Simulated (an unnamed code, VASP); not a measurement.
**TeAs in two plane-wave programs**

Aim: how closely do two programs agree when they are given the same cell, functional and k mesh? The cell is taken from a series of runs on this material, whose earlier steps may have relaxed, scaled, displaced or heated it; both programs get it as it stands.

Method: plane waves, with VASP 6.6.1 beside it; PBEsol, in the unnamed code.

### Step 1. Starting point

The structure is cubic, space group Fm-3m (No. 225). Conventional cell: a = 5.848 Å, b = 5.848 Å, c = 5.848 Å, α = 90.00°, β = 90.00°, γ = 90.00°. Nearest to Te lie 6 As at 2.92 Å. Nearest to As lie 6 Te at 2.92 Å. Farther neighbours and most contacts between anions are not listed.

### Step 2. The unnamed code: zone-centre phonons, PBEsol

The unnamed code runs on its PAW soft_1 files.

Second derivatives magnify differences that forces hide, and they need a tight electronic threshold.

Input file input.yaml:

```yaml
crystal:
  lattice:
    - [0.0, 2.9238266088, 2.9238266088]
    - [2.9238266088, 0.0, 2.9238266088]
    - [2.9238266088, 2.9238266088, 0.0]
  atoms:
    - { symbol: Te, position: [0.5, 0.5, 0.5] }
    - { symbol: As, position: [0.0, 0.0, 0.0] }
kpoints:
  mp_grid: { grid: [12, 12, 12] }
hamiltonian:
  xc: pbesol
  pseudopotentials: { kind: paw, paw: { folder: soft_1 }, xc_functional: pbe }
scf:
  occupations: { method: methfessel_paxton, width: 0.2 }
output:
  eigenvalues: true
phonons:
  method: dfpt
  qmesh: [4, 4, 4]
  temperatures: { t_max: 1000, t_step: 50 }
  qpath:
    path:
      - [[0.0, 0.0, 0.0], [0.5, 0.0, 0.5], [0.625, 0.25, 0.625]]
      - [[0.375, 0.375, 0.75], [0.0, 0.0, 0.0], [0.5, 0.5, 0.5], [0.5, 0.25, 0.75], [0.5, 0.0, 0.5]]
    npoints: 10
```

Launch:

```bash
dft run input.yaml --threads 4 --pin off --max-ram 10240MiB --backend cpu --events-out ev --progress --plain --runs-dir out
```

Numbers of over 12 decimals in the logs are rounded to 6 here.

What it wrote:

```text
Engine: dft, aarch64-unknown-linux-gnu
Pseudopotentials: kind: paw
Pseudopotential: Te, paw, valence charge 16, recommended cutoff 420 eV (normal), soft_1/Te.paw
Pseudopotential: As, paw, valence charge 15, recommended cutoff 420 eV (normal), soft_1/As.paw
Functional definition: PBEsol
  exchange = pbesol_x
  correlation = pbesol_c
Crystal: 2 atoms, lattice volume = 49.990 Å³
Basis set: ecut = 420 eV, 941 PW (Γ), exchange–correlation on 60×60×60 points (8 copies of the dense FFT grid, shifted against one another)
Bands: 20, of which v1, the nominal top of the filled ones, is band 16 counted from 1 (15 counted from 0)
Symmetry: 48 space group operations
k-points: 72 of 1728
Non-local potential: Te, projectors of the file, l = 0: 2, l = 1: 2, l = 2: 2, l = 3: 1
Non-local potential: As, projectors of the file, l = 0: 2, l = 1: 2, l = 2: 3, l = 3: 1
PAW form: soft (Blöchl's): semilocal exchange-correlation on the pseudo side does not see the compensation charge
PAW frozen core: Te, regenerated for the run's functional, and the local potential with it (the file was generated under x = pbe(κ = 0.804, μ = 0.219515), c = pbe(β = 0.066725))
PAW frozen core: As, regenerated for the run's functional, and the local potential with it (the file was generated under x = pbe(κ = 0.804, μ = 0.219515), c = pbe(β = 0.066725))
PAW one-centre angular grid: Te, 590 points (default); XC on 64 Gauss nodes
PAW one-centre angular grid: As, 590 points (default); XC on 64 Gauss nodes
Initial density: superposition of atomic densities (chi_scale 0.1, normalization cell, long waves kept (reshape's long-wave potential 0.00 eV rms))
Initial wavefunctions: pseudopotential atomic-orbital guess
Functional: x = pbesol(κ = 0.804, μ = 0.123457), c = pbesol(β = 0.046)
SCF iter   1: F=—  HF=-11714.494520 eV  |F-HF|=—  |Δ(HF+E_count)|=         —  Δρ=1.29e-2  dr2=6.69e-2  ethr=3.10e-3  ⟨swp⟩=6.7  Hψ=7498  notcnv=0
preconditioner: auto → Kerker (q_TF=auto, 2.519 Å⁻¹)  [metal: Δε(μ)=0.069 eV  Ē_g=10.263 eV  σ=0.200 eV  W_gap=0.29  n_scr=14 (ndim 8)  ℏωp=17.4 eV  f_vac=0.000  D(μ)=1.00/eV (n_scr^D=8)]
SCF iter   2: F=—  HF=-11714.489627 eV  |F-HF|=—  |Δ(HF+E_count)|=   4.89e-3  S|Δr|=    0.00e0  Δρ=8.40e-3  dr2=2.88e-2  ethr=2.16e-4  ⟨swp⟩=1.0  Hψ=2018  notcnv=0  defer=1
SCF iter   3: F=—  HF=-11714.487171 eV  |F-HF|=—  |Δ(HF+E_count)|=   2.46e-3  S|Δr|=    0.00e0  Δρ=1.14e-3  dr2=8.46e-4  ethr=9.30e-5  ⟨swp⟩=2.4  Hψ=2523  notcnv=0  defer=2
SCF iter   4: F=—  HF=-11714.487074 eV  |F-HF|=—  |Δ(HF+E_count)|=   9.61e-5  S|Δr|=    0.00e0  Δρ=4.66e-4  dr2=1.44e-4  ethr=2.73e-6  ⟨swp⟩=2.0  Hψ=2530  notcnv=0  defer=1
SCF iter   5: F=—  HF=-11714.487093 eV  |F-HF|=—  |Δ(HF+E_count)|=   1.82e-5  S|Δr|=    0.00e0  Δρ=2.11e-4  dr2=2.73e-5  ethr=4.63e-7  ⟨swp⟩=2.1  Hψ=2504  notcnv=0  defer=1
SCF iter   6: F=—  HF=-11714.487097 eV  |F-HF|=—  |Δ(HF+E_count)|=   4.07e-6  S|Δr|=    0.00e0  Δρ=4.09e-5  dr2=7.28e-7  ethr=8.82e-8  ⟨swp⟩=2.0  Hψ=2521  notcnv=0  defer=1
SCF iter   7: F=—  HF=-11714.487097 eV  |F-HF|=—  |Δ(HF+E_count)|=   1.21e-7  S|Δr|=    0.00e0  Δρ=9.21e-6  dr2=5.35e-8  ethr=2.35e-9  ⟨swp⟩=2.0  Hψ=2517  notcnv=0  defer=1
SCF iter   8: F=—  HF=-11714.487096 eV  |F-HF|=—  |Δ(HF+E_count)|=   1.50e-7  S|Δr|=    0.00e0  Δρ=3.11e-6  dr2=2.54e-9  ethr=1.73e-10  ⟨swp⟩=2.0  Hψ=2190  notcnv=0  defer=1
SCF iter   9: F=—  HF=-11714.487096 eV  |F-HF|=—  |Δ(HF+E_count)|=   1.31e-9  S|Δr|=    0.00e0  Δρ=4.86e-7  dr2=6.57e-11  ethr=8.21e-12  ⟨swp⟩=2.0  Hψ=2531  notcnv=0  defer=1
SCF iter  10: F=-11714.487096 eV  HF=-11714.487096 eV  |F-HF|=0.00e0  |Δ(HF+E_count)|=  3.82e-11  S|Δr|=    0.00e0  Δρ=6.92e-8  dr2=1.26e-12  ethr=1.00e-12  ⟨swp⟩=8.9  Hψ=7881  notcnv=0
SCF 1 converged in 10 iterations: F = -11714.487096 eV  dr2 = 1.26e-12
  greatest PAW one-centre occupation: 0.999 electrons in one spin orbital (limit 2), on the As atom at site 1 (counted from 0), in its partial waves of l = 2
phonons: the bands overlap, so this run is a metal and interpolates without the dipole-dipole term. If the crystal is really an insulator or semiconductor, its LO-TO splitting is missing
NSCF: frozen V_eff on 72 k-points
WARN: eigensolver did not converge in 16 slots of this pass, the one above among them; of largest residual over every band (k=28): 1 band(s) unlocked (lowest unlocked band 19, counted from 0; max residual 1.00e-2 eV among the unlocked bands, 1.00e-2 eV over every band); of lowest unlocked band (k=13): band 19
NSCF: frozen V_eff on 163 k-points
DFPT response loops at q = (0, 0, 0) (fractional): preconditioner auto → Kerker (q_TF=auto, 2.519 Å⁻¹) (partly filled bands, converged f_vac=0.003); β = 1.00, the filter's whole step (`scf.mixing.beta` (0.50) is not read by the response loops under this deck's `scf.mixing.preconditioner`; to damp them name `kerker` or `kerker_dos`, under which they read `scf.mixing.beta`, and type it under 1.00, their step now; both keys bind the ground state too); Broyden in place of MSR1
NSCF: frozen V_eff on 1872 k-points
DFPT response loops at q = (0, 0, 0.25) (fractional): mixed as the last ones told, above
NSCF: frozen V_eff on 952 k-points
DFPT response loops at q = (0, 0, -0.5) (fractional): mixed as the last ones told, above
NSCF: frozen V_eff on 1020 k-points
DFPT response loops at q = (0, 0.25, 0.25) (fractional): mixed as the last ones told, above
NSCF: frozen V_eff on 3456 k-points
DFPT response loops at q = (0, 0.25, -0.5) (fractional): mixed as the last ones told, above
NSCF: frozen V_eff on 1872 k-points
DFPT response loops at q = (0, 0.25, -0.25) (fractional): mixed as the last ones told, above
NSCF: frozen V_eff on 560 k-points
DFPT response loops at q = (0, -0.5, -0.5) (fractional): mixed as the last ones told, above
NSCF: frozen V_eff on 1020 k-points
DFPT response loops at q = (0.25, -0.5, -0.25) (fractional): mixed as the last ones told, above
SCF converged after 10 iterations
Stability not checked: this state was not tested for a lower state beside it, because cold or Methfessel-Paxton smearing, or corrected tetrahedra, fill the levels in a way that the test cannot read (fill_not_monotonic; see scf.lower_state_search)
Free energy (F): -11714.487096 eV
Harris-Foulkes:  -11714.487096 eV  (|F-HF|=0.00e0)
Internal energy: -11714.486939 eV  (E = F + TS)
E sigma→0 (E₀):  -11714.487057 eV
Entropy (-TS):   -0.000157 eV (-0.079 meV/atom)
Fermi energy:    10.751975 eV
--- Per-component energies (eV) ---
  E_band       = -468.814149
  E_kinetic    = 269.037430
  E_local      = -3361.447024  (includes V_loc(G=0)·N_el)
  E_nonlocal   = -324.781860
  E_hartree    = 1815.072424
  E_xc         = -191.964163
  E_vxc        = -176.118750  (∫ρ·V_xc dr)
  E_paw        = -6562.461124  (= ΣΔE_a)
  E_vpaw       = -505.648885  (= ΣTr[D̂ρ^β])
  E_aug_tail   = 0.000078  (compensation charges beyond the density's cutoff)
  E_ewald      = -3359.283941
  E_core_change = 1.341241  (= ΣΔE_core)
  E_smearing   = -0.000157  (= −TS)
  E_closure    = 0.000000  (closes the sum)
  Σ components = -11714.487096   (vs F -11714.487096, Δ=0.00e0)
--- Band table (eV; the first three rows and the last of 72) ---
  k-point 0: bands = [... 12 lower, 8.1000, 8.1000, 8.1000, 13.2010, 13.2010, 13.2010, 15.6423, 15.6423]
  k-point 1: bands = [... 12 lower, 8.1153, 8.1153, 8.2485, 12.8579, 12.8579, 12.9352, 15.5661, 15.8040]
  k-point 2: bands = [... 12 lower, 8.1694, 8.1694, 8.5620, 12.1031, 12.1031, 12.3211, 15.6163, 16.2793]
  k-point 71: bands = [... 12 lower, 4.8468, 4.8468, 9.6466, 10.1578, 15.7586, 15.7586, 16.1302, 16.1302]
--- Phonons (Γ-DFPT): 2 representative perturbations + reference (Σ response iterations 6) ---
  ASR residual: 2.532e-5 → 0.000e0 eV/Å²; symmetrization residual: 9.096e-6 eV/Å²
  ASR residual per site (eV/Å²): 2.53e-5 5.72e-6
  Γ frequencies (cm⁻¹): 0.00 0.00 0.00 144.63 144.63 144.63
--- Phonons (arbitrary-q DFPT): 8 irreducible q on the 4×4×4 mesh ---
  q = [0.0000, 0.0000, 0.0000] (star 1, of the zone-centre solve; hermiticity 5.01e-6, symmetrization 6.29e-12): 0.00 0.00 0.00 144.63 144.63 144.63
  q = [0.0000, 0.0000, 0.2500] (star 8, 2 solved perturbations on 936 of 1728 k-point pairs; hermiticity 1.04e-6, symmetrization 2.44e-12): 62.00 62.00 81.87 95.50 95.50 149.62
  q = [0.0000, 0.0000, -0.5000] (star 4, 2 solved perturbations on 476 of 1728 k-point pairs; hermiticity 3.48e-13, symmetrization 5.42e-12): 102.62 102.62 121.49 121.49 132.37 159.66
  q = [0.0000, 0.2500, 0.2500] (star 6, 4 solved perturbations in 1608 linear systems a pass and spin channel, the states on 510 of 1728 k-point pairs; hermiticity 3.41e-6, symmetrization 1.39e-12): 38.79 38.79 105.07 127.06 127.06 136.39
  q = [0.0000, 0.2500, -0.5000] (star 24, 4 solved perturbations in 5328 linear systems a pass and spin channel, the states on 1728 of 1728 k-point pairs; hermiticity 6.81e-6, symmetrization 4.16e-12): 77.88 78.30 89.65 95.54 109.48 126.97
  q = [0.0000, 0.2500, -0.2500] (star 12, 4 solved perturbations in 2892 linear systems a pass and spin channel, the states on 936 of 1728 k-point pairs; hermiticity 3.17e-6, symmetrization 3.17e-12): 55.76 95.81 109.28 118.53 121.47 147.29
  q = [0.0000, -0.5000, -0.5000] (star 3, 4 solved perturbations in 886 linear systems a pass and spin channel, the states on 280 of 1728 k-point pairs; hermiticity 1.11e-5, symmetrization 6.07e-13): 50.46 50.46 75.40 86.83 86.83 95.40
  q = [0.2500, -0.5000, -0.2500] (star 6, 4 solved perturbations in 1544 linear systems a pass and spin channel, the states on 510 of 1728 k-point pairs; hermiticity 3.65e-6, symmetrization 3.40e-12): 65.15 65.15 91.67 91.67 109.72 128.87
  sum rule: each row above includes the acoustic sum rule's correction from the zone centre's row sums; it moved no ω² by more than (0.23 cm⁻¹)²
  mesh force constants: q→R imaginary residual 1.19e-18; ASR residual 2.532e-5 → 0.000e0 eV/Å²; symmetrization residual 4.441e-15 eV/Å²
  interpolated dispersion: 62 rows × 6 modes
  density of states and harmonic sums: on the 20×20×20 q-mesh, interpolated from the force constants of a 4×4×4 supercell (no non-analytic term)
  largest difference from the sums on the solved wave vectors: F 1.29e-2 eV, S 1.57e-5 and C_V 2.71e-6 eV/K
  zero-point energy: 0.036333 eV/cell   skipped modes (ω ≤ 0): 12, of them read as no rigid motion or as one in doubt: 9 (1.500e-2 modes/cell left out, lowest -14.87 cm⁻¹)   left out of the sums: 2.56e-3 of the cell's modes: C_V's classical limit lies that fraction below 3 k_B per atom; for a crystal, a wire or a layer, F and S can be off by more, and a phonons.interpolated_qmesh denser along its periods is the remedy for the sampling
```

Wall time 5.7 min (4 threads of Arm Neoverse V2, shared host); peak memory 3.9 GiB.

[end of part 1 of 2]

[Lines on the potential files, build, host, timing and source positions are cut from VASP's logs without a mark.]

[Logs are printed without paths, hosts, clocks, repeated set-up lines and the standing remarks that a program may print on its own settings, such as how far it seeks lower states.]

[Hosts, paths, dates, database ids (printed as entryN), source tags and the programs' standing remarks are cut or masked in the printed files.]

[VASP runs that did not converge can be left out without a line of their own.]
